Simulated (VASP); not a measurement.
# Bi3Sb4O16 (a cell with a defect) in VASP: notebook

One crystal, Bi3Sb4O16 (a cell with a defect), is run at these levels: PBE; tasks: single point.

Everything below comes from runs of VASP 6.6.1. Logs are shortened: lines on timing, memory, paths and dates and some standing lists are left out, and cuts for length are marked.

## (1) The crystal as given

The cell holds a defect, 23 atoms: a = 9.721 Å, b = 5.432 Å, c = 6.467 Å, α = 104.15°, β = 67.93°, γ = 90.00°.

## (2) Single point, PBE

INCAR reads:

```
ALGO     = Fast           # electronic algorithm
EDIFF    = 1E-6           # SCF threshold, eV
ENCUT    = 520            # plane-wave cutoff, eV
GGA      = PE             # functional
ISIF     = 2              # what is computed and relaxed
ISMEAR   = -1             # smearing method
LASPH    = T              # aspherical terms in the spheres
LCHARG   = F              # write CHGCAR
LREAL    = Auto         
LWAVE    = F              # write WAVECAR
NBANDS   = 98             # bands
NELM     = 100            # most SCF steps
PREC     = Accurate       # precision mode
SIGMA    = 0.1            # smearing width, eV
```

KPOINTS reads:

```
k-points
0
Gamma
  2 3 3
```

POSCAR reads:

```
Bi3Sb4O16
1.0
    0.0000000000      9.7209000000      0.0000000000
    5.4317400000      0.0000000000      0.0000000000
   -1.5807620000      2.4302250000     -5.7803420000
Bi Sb O
3 4 16
Direct
    0.3858091584      0.7804953170      0.5389594595
    0.1136244585      0.2201580036      0.4603931740
    0.7492457280      0.5009455711      0.5001702321
    0.0036521830     -0.0179699062     -0.0228363650
    0.2498731437      0.5002437025     -0.0003797353
    0.4959849828      0.0184746747      0.0223187486
    0.7498814430      0.5000886706     -0.0003380423
    0.5242110887      0.9623460117      0.6972417895
    0.0808047565      0.5208040751      0.2937028639
   -0.0243222546      0.0372420083      0.3019252148
    0.4189740347      0.4797055103      0.7055430284
    0.2033148705      0.1434744065      0.8609130740
    0.3676927544      0.3539587814      0.1489522592
    0.2963810238      0.8569983474      0.1384668935
    0.1320058656      0.6464347295      0.8502439821
    1.0158997114      0.9490719991      0.6632474341
    0.5997068777      0.5442061838      0.3155981082
    0.4836836539      0.0517275788      0.3363110695
    0.8996381530      0.4562089419      0.6834389730
    0.6884071080      0.1627081056      0.8966632078
    0.8871257593      0.3382649297      0.1023659154
    0.8112845553      0.8375328096      0.1026077696
    0.6122953677      0.6621449552      0.8976608996
```

Potentials or basis: VASP PAW PBE potentials, release 64 (Bi_d, Sb, O).

On the command line:

```
$ cat potpaw_PBE.64/Bi_d/POTCAR potpaw_PBE.64/Sb/POTCAR potpaw_PBE.64/O/POTCAR > POTCAR
$ mpirun -np 1 vasp_std > vasp.out
```

OUTCAR:

```text
EDIFF = 1E-6
   ENCUT = 520
   GGA = PE
   ISIF = 2
   ISMEAR = -1
   LASPH = T
   LREAL = Auto
   NELM = 100
   PREC = Accurate

 ion  position               nearest neighbor table
   1  0.386  0.780  0.539-   8 2.09  18 2.19  17 2.21  11 2.25  12 2.57  15 2.77   5 3.49   6 3.62
                             6 3.66   4 3.69   3 3.74   2 3.82
   2  0.114  0.220  0.460-  10 2.09  16 2.19  19 2.21   9 2.25  14 2.57  13 2.77   5 3.49   4 3.62
                             4 3.66   6 3.69   3 3.75   1 3.82
   3  0.749  0.501  0.500-  17 2.24  19 2.25  23 2.34  21 2.34   7 3.23   7 3.23   1 3.74   2 3.75
                             6 3.80   4 3.81
   4  0.004  0.982  0.977-  16 1.95  10 1.96  22 1.99  15 2.01  21 2.06  12 2.08   7 3.59   5 3.61
                             2 3.62   2 3.66   7 3.68   1 3.69   5 3.71   3 3.81
   5  0.250  0.500  1.000-   9 1.97  11 1.97  13 2.02  15 2.02  12 2.05  14 2.05   1 3.49   2 3.49
                             6 3.61   4 3.61   6 3.71   4 3.71
   6  0.496  0.018  0.022-  18 1.95   8 1.96  20 1.99  13 2.01  23 2.06  14 2.08   7 3.59   5 3.61
                             1 3.62   1 3.66   7 3.68   2 3.69   5 3.71   3 3.80
   7  0.750  0.500  1.000-  22 1.96  20 1.97  17 1.97  19 1.97  21 1.99  23 1.99   3 3.23   3 3.23
                             6 3.59   4 3.59   4 3.68   6 3.68
   8  0.524  0.962  0.697-   6 1.96   1 2.09
   9  0.081  0.521  0.294-   5 1.97   2 2.25
  10  0.976  0.037  0.302-   4 1.96   2 2.09
  11  0.419  0.480  0.706-   5 1.97   1 2.25
  12  0.203  0.143  0.861-   5 2.05   4 2.08   1 2.57
  13  0.368  0.354  0.149-   6 2.01   5 2.02   2 2.77
  14  0.296  0.857  0.138-   5 2.05   6 2.08   2 2.57
  15  0.132  0.646  0.850-   4 2.01   5 2.02   1 2.77
  16  0.016  0.949  0.663-   4 1.95   2 2.19
  17  0.600  0.544  0.316-   7 1.97   1 2.21   3 2.24
  18  0.484  0.052  0.336-   6 1.95   1 2.19
  19  0.900  0.456  0.683-   7 1.97   2 2.21   3 2.25
  20  0.688  0.163  0.897-   7 1.97   6 1.99
  21  0.887  0.338  0.102-   7 1.99   4 2.06   3 2.34
  22  0.811  0.838  0.103-   7 1.96   4 1.99
  23  0.612  0.662  0.898-   7 1.99   6 2.06   3 2.34

  LATTYP: Found a triclinic cell.
 ALAT       =     7.3585581974
 B/A-ratio  =     0.8787888053
 C/A-ratio  =     1.7860665238
 COS(alpha) =     0.0120085380
 COS(beta)  =     0.5319049666
 COS(gamma) =     0.6983476965

  Lattice vectors:

 A1 = (  -3.8509780000,  -2.4302250000,   5.7803420000)
 A2 = (   1.5807620000,  -2.4302250000,   5.7803420000)
 A3 = (  -9.2827180000,   7.2906750000,   5.7803420000)

Analysis of symmetry for initial positions (statically):
=====================================================================
 Subroutine PRICEL returns:
 Original cell was already a primitive cell.

 Routine SETGRP: Setting up the symmetry group for a
 triclinic supercell.

 Subroutine GETGRP returns: Found  1 space group operations
 (whereof  1 operations were pure point group operations)
 out of a pool of  2 trial point group operations.

The static configuration has the point symmetry C_1 .

Analysis of symmetry for dynamics (positions and initial velocities):
=====================================================================
 Subroutine PRICEL returns:
 Original cell was already a primitive cell.

 Routine SETGRP: Setting up the symmetry group for a
 triclinic supercell.

 Subroutine GETGRP returns: Found  1 space group operations
 (whereof  1 operations were pure point group operations)
 out of a pool of  2 trial point group operations.

The dynamic configuration has the point symmetry C_1 .

 Subroutine INISYM returns: Found  1 space group operations
 (whereof  1 operations are pure point group operations),
 and found     1 'primitive' translations

----------------------------------------------------------------------------------------

                                     Primitive cell

  volume of cell :     305.2102

  direct lattice vectors                    reciprocal lattice vectors
     0.000000000  9.720900000  0.000000000     0.000000000  0.102871133  0.043250036
     5.431740000  0.000000000  0.000000000     0.184103068  0.000000000 -0.050347044
    -1.580762000  2.430225000 -5.780342000     0.000000000  0.000000000 -0.173000144
[... 54 lines left out ...]

----------------------------------------------------------------------------------------

 KPOINTS: k-points

Automatic generation of k-mesh.
 Grid dimensions read from file:
 generate k-points for:    2    3    3

 Generating k-lattice:

  Cartesian coordinates                     Fractional coordinates (reciprocal lattice)
     0.000000000  0.051435567  0.021625018     0.500000000  0.000000000 -0.000000000
     0.061367689  0.000000000 -0.016782348     0.000000000  0.333333333 -0.000000000
     0.000000000  0.000000000 -0.057666715     0.000000000  0.000000000  0.333333333

  Length of vectors
     0.055796585  0.063621070  0.057666715

  Shift w.r.t. Gamma in fractional coordinates (k-lattice)
     0.000000000  0.000000000  0.000000000

 Subroutine IBZKPT returns following result:
 ===========================================

 Found     10 irreducible k-points:

 Following reciprocal coordinates:
            Coordinates               Weight
  0.000000  0.000000  0.000000      1.000000
  0.500000  0.000000  0.000000      1.000000
  0.000000  0.333333  0.000000      2.000000
  0.500000  0.333333  0.000000      2.000000
  0.000000  0.000000  0.333333      2.000000
  0.500000  0.000000  0.333333      2.000000
  0.000000  0.333333  0.333333      2.000000
  0.500000  0.333333  0.333333      2.000000
  0.000000 -0.333333  0.333333      2.000000
  0.500000 -0.333333  0.333333      2.000000
   k-points           NKPTS =     10   k-points in BZ     NKDIM =     10   number of bands    NBANDS=     98
   number of dos      NEDOS =    301   number of ions     NIONS =     23
   total plane-waves  NPLWV = 138240
   dimension x,y,z NGX =    72 NGY =   40 NGZ =   48
   dimension x,y,z NGXF=   144 NGYF=   80 NGZF=   96
   ions per type =               3   4  16
   NGX,Y,Z   is equivalent  to a cutoff of  12.31, 12.24, 12.34 a.u.
   NGXF,Y,Z  is equivalent  to a cutoff of  24.63, 24.49, 24.68 a.u.
 SYSTEM =  unknown system
   PREC   = accura    normal or accurate (medium, high low for compatibility)
   ISTART =      0    job   : 0-new  1-cont  2-samecut
   ICHARG =      2    charge: 1-file 2-atom 10-const
   ISPIN  =      1    spin polarized calculation?
   LNONCOLLINEAR =      F non collinear calculations
   LSORBIT =      F    spin-orbit coupling
   LASPH  =      T    aspherical Exc in radial PAW
   ENCUT  =  520.0 eV  38.22 Ry    6.18 a.u.  18.07 10.10 12.02*2*pi/ulx,y,z
   NELM   =    100;   NELMIN=  2; NELMDL= -5     # of ELM steps
   EDIFF  = 0.1E-05   stopping-criterion for ELM
   LREAL  =      T    real-space projection
   EDIFFG = 0.1E-04   stopping-criterion for IOM
   NSW    =      0    number of steps for IOM
   IBRION =     -1    ionic relax: 0-MD 1-quasi-New 2-CG
   NFREE  =      0    steps in history (QN), initial steepest desc. (CG)
   ISIF   =      2    stress and relaxation
   ISYM   =      2    0-nonsym 1-usesym 2-fastsym
   POTIM  = 0.5000    time-step for ionic-motion
   TEBEG  =    0.0;   TEEND  =   0.0 temperature during run
   PSTRESS=    0.0 pullay stress
   NELECT =     161.0000    total number of electrons
   NUPDOWN=      -1.0000    fix difference up-down
   EMIN   =  10.00;   EMAX   =-10.00  energy-range for DOS
   EFERMI =   0.00;   METHOD = LEGACY
   ISMEAR =    -1;   SIGMA  =   0.10  broadening in eV -4-tet -1-fermi 0-gaus
   EFERMI_NEDOS =   21; number of points for ismear=-14 and -15
   IALGO  =     68    algorithm
   IMIX   =      4    mixing-type and parameters
     AMIX     =   0.40;   BMIX     =  1.00
     AMIX_MAG =   1.60;   BMIX_MAG =  1.00
  volume/ion in A,a.u.               =      13.27        89.55
  Fermi-wavevector in a.u.,A,eV,Ry     =   1.322768  2.499670 23.806333  1.749716
  Thomas-Fermi vector in A             =   2.452425
   LORBIT       =      0    0 simple, 1 ext, 2 COOP (PROOUT), +10 PAW based schemes
   GGA     = PE    functional components
   LHFCALC =     F    Hartree Fock is set to
   AEXX    =    0.0000 exact exchange contribution
   IVDW    =     0    specifies the selected vdW correction
   LEPSILON=     F    determine dielectric tensor
   LRPA    =     F    only Hartree local field effects (RPA)
 non-spin polarized calculation
 RMM-DIIS sequential band-by-band and
  energy-cutoff  :      520.00
  volume of cell :      305.21
 maximum number of plane-waves:      8239
   NGX = 37   NGY = 21   NGZ = 25

 number of electron     161.0000007 magnetization

 Free energy of the ion-electron system (eV)
  ---------------------------------------------------
  ext. energy  EPLUGINS =         0.00000000
  ---------------------------------------------------
  free energy    TOTEN  =      -130.60394343 eV

  energy without entropy =     -130.13258648  energy(sigma->0) =     -130.36826496

 E-fermi :   4.9522     XC(G=0): -10.6297

 val. band max:        4.9440037746   @ k =   0.5000   0.0000   0.3333
 cond. band min:       4.9740345411   @ k =   0.0000   0.3333   0.3333
 fundamental gap:      0.0300307666
 Fermi energy:         4.9521571333

 k-point     1 :       0.0000    0.0000    0.0000
  band No.  band energies     occupation
      1     -17.7019      2.00000
      2     -17.5770      2.00000
      3     -17.5256      2.00000
      4     -17.4956      2.00000
      5     -17.3966      2.00000
      6     -16.9647      2.00000
[... 939 lines left out ...]
     91      10.7954      0.00000
     92      11.1717      0.00000
 [bands above 92 left out]

------------------------ aborting loop because EDIFF is reached ----------------------------------------

  FORCE on cell =-STRESS in cart. coord.  units (eV):
  Direction    XX          YY          ZZ          XY          YZ          ZX
  --------------------------------------------------------------------------------------
  -------------------------------------------------------------------------------------
  Total        6.5034780     14.7359903     14.6504943     -2.7510391     -9.8695808      2.8618923
  in kB       34.1395094     77.3554514     76.9066468    -14.4413691    -51.8096081     15.0232840
  external PRESSURE =      62.8005359 kB  Pullay stress =       0.0000000 kB

 VOLUME and BASIS-vectors are now :
 -----------------------------------------------------------------------------
  energy-cutoff  :      520.00
  volume of cell :      305.21
      direct lattice vectors                 reciprocal lattice vectors
     0.000000000  9.720900000  0.000000000     0.000000000  0.102871133  0.043250036
     5.431740000  0.000000000  0.000000000     0.184103068  0.000000000 -0.050347044
    -1.580762000  2.430225000 -5.780342000     0.000000000  0.000000000 -0.173000144

 POSITION                                       TOTAL-FORCE (eV/Angst)
 -----------------------------------------------------------------------------------
      3.38748      5.06021     -3.11537        -0.026057     -0.110209      0.056254
      0.46807      2.22339     -2.66123         0.031197      0.097938     -0.057741
      1.93036      8.49887     -2.89115         0.005203      0.002534     -0.004401
      3.78947      2.41023     -5.64834         0.061045      0.044645     -0.001424
      1.13703      4.85829     -5.77815        -0.000442      0.000506      0.002899
      0.06507      4.87566     -0.12901        -0.059260     -0.044371     -0.005789
[... 15 lines left out ...]
      4.38706      8.13578     -0.59311         0.020033      0.008233     -0.021085
      2.17761      8.13358     -5.18879         0.039823     -0.013351     -0.005560
 -----------------------------------------------------------------------------------
    total drift:                               -0.005266      0.002623      0.002265

  FREE ENERGIE OF THE ION-ELECTRON SYSTEM (eV)
  ---------------------------------------------------
  free  energy   TOTEN  =      -130.6039434330 eV

  energy  without entropy=     -130.1325864794  energy(sigma->0) =     -130.36826496
```

Run time: 20 min. Hardware: 1 thread of Intel Xeon Platinum 8488C (Sapphire Rapids), shared host; peak memory 0.45 GiB.

What came out:

```yaml
Free_energy: -130.6039 eV
Pressure: 6.3 GPa
Largest_force: 0.126 eV/Å
Band_gap_on_the_k_mesh: none (metal or under the smearing width)
```

Forces on the atoms (eV/Å):
```
Bi  -0.026 -0.110  0.056
Bi   0.031  0.098 -0.058
Bi   0.005  0.003 -0.004
Sb   0.061  0.045 -0.001
Sb   0.000  0.001  0.003
Sb  -0.059 -0.044 -0.006
Sb  -0.001  0.002  0.006
O    0.018  0.051  0.021
O    0.022 -0.046 -0.036
O   -0.024 -0.044 -0.018
O   -0.024  0.048  0.035
O    0.001 -0.018 -0.053
O   -0.010 -0.005 -0.011
O    0.000  0.019  0.053
O    0.011  0.003  0.012
O   -0.026 -0.036  0.035
O    0.006 -0.036 -0.012
O    0.026  0.036 -0.035
O   -0.010  0.037  0.013
O   -0.019 -0.010  0.021
O   -0.041  0.013  0.006
O    0.020  0.008 -0.021
O    0.040 -0.013 -0.006
```

Caveat: the k mesh is coarse (spacing up to 0.40 Å⁻¹), so the values aren't converged; spin-orbit coupling is left out, which moves the levels of the heavy elements; an odd number of electrons without spin polarisation forces a metal; a magnetic or distorted state may lie lower.

## (3) Single point, PBE

INCAR reads:

```
SYSTEM = Bi3Sb4O16
PREC = Accurate ; ENCUT = 520
EDIFF = 1E-7 ; ISMEAR = -1
SIGMA = 0.1 ; LREAL = Auto
LASPH = .TRUE. ; NELM = 100
ALGO = Fast ; ISIF = 2
LWAVE = .FALSE. ; LCHARG = .FALSE.
GGA = PE ; NBANDS = 98
```

KPOINTS reads:

```
regular mesh
0
G
  2 3 3
  0 0 0
```

POSCAR reads:

```
Bi3Sb4O16
1.0
    0.0000000000      9.7209000000      0.0000000000
    5.4317400000      0.0000000000      0.0000000000
   -1.5807620000      2.4302250000     -5.7803420000
Bi Sb O
3 4 16
Direct
    0.3853442986      0.7813626922      0.5308490397
    0.0996189865      0.2311233117      0.4641462391
    0.6904227267      0.3599782429      0.5257503795
    0.0051411285     -0.0133117114     -0.0254521272
    0.2510567764      0.4985201954     -0.0010146458
    0.4969190600      0.0131046527      0.0199284056
    0.7535545039      0.5055793102      0.0044341667
    0.5153703099      0.9804844571      0.7020883885
    0.0809942024      0.5185777399      0.2915571432
   -0.0212832984      0.0172348715      0.2954166034
    0.4201028191      0.4774705928      0.7038663110
    0.2033490656      0.1438126461      0.8622967292
    0.3649738766      0.3488391556      0.1538040483
    0.2978670191      0.8534552020      0.1400740648
    0.1317211421      0.6432979010      0.8486432118
    1.0221023134      0.9493308133      0.6565518096
    0.6058203054      0.5554151210      0.3246013817
    0.4950314904      0.0512008981      0.3283137918
    0.8884472888      0.4528616837      0.6752711172
    0.6849881978      0.1728583688      0.8955122379
    0.8837137483      0.3359368983      0.1129479882
    0.8112367353      0.8472526713      0.0916350624
    0.6129834618      0.6569927863      0.8928111866
```

Potentials or basis: VASP PAW PBE potentials, release 64 (Bi_d, Sb, O).

On the command line:

```
$ cat potpaw_PBE.64/Bi_d/POTCAR potpaw_PBE.64/Sb/POTCAR potpaw_PBE.64/O/POTCAR > POTCAR
$ mpirun -np 1 vasp_std > vasp.out
```

Wall time 17 min (1 thread of Intel Xeon Platinum 8488C (Sapphire Rapids), shared host); peak memory 0.46 GiB.

The run converged. Its results:

```yaml
Free_energy: -131.9594 eV
Pressure: 4.5 GPa
Largest_force: 1.325 eV/Å
Band_gap_on_the_k_mesh: none (metal or under the smearing width)
```

Forces in eV/Å, atoms in the order of the input:
```
Bi   0.031 -0.099  0.096
Bi   0.126 -0.014 -0.103
Bi  -1.135 -0.659 -0.182
Sb   0.086  0.141  0.000
Sb   0.016  0.063  0.022
Sb  -0.021 -0.037  0.056
Sb   0.076  0.049 -0.010
O    0.185 -0.027 -0.030
O    0.081  0.003 -0.003
O   -0.112 -0.019  0.058
O   -0.008  0.068  0.030
O    0.084  0.010 -0.042
O   -0.013  0.053 -0.036
O   -0.011  0.117  0.031
O    0.017  0.011  0.022
O    0.061  0.047  0.099
O    0.114  0.158 -0.079
O    0.069  0.220  0.014
O    0.058 -0.168  0.064
O    0.127 -0.012  0.040
O   -0.046  0.061 -0.083
O    0.178  0.010  0.037
O    0.037  0.023  0.000
```

Stress tensor (GPa, compression positive):
```
 3.07 -0.64  1.04
-0.64  5.95 -2.95
 1.04 -2.95  4.37
```

Levels at points of the mesh, in eV from the Fermi level:
| k point | band 79 | band 80 | band 81 | band 82 | band 83 | band 84 |
| --- | --- | --- | --- | --- | --- | --- |
| (0.00, 0.00, 0.00) | -0.26 | -0.20 | -0.07 | 0.04 | 3.21 | 3.72 |
| (0.50, 0.00, 0.00) | -0.26 | -0.21 | -0.10 | 0.04 | 3.30 | 3.46 |

Caveat: the k mesh is coarse (spacing up to 0.40 Å⁻¹), so the values aren't converged; spin-orbit coupling is left out, which moves the levels of the heavy elements; an odd number of electrons without spin polarisation forces a metal; a magnetic or distorted state may lie lower.
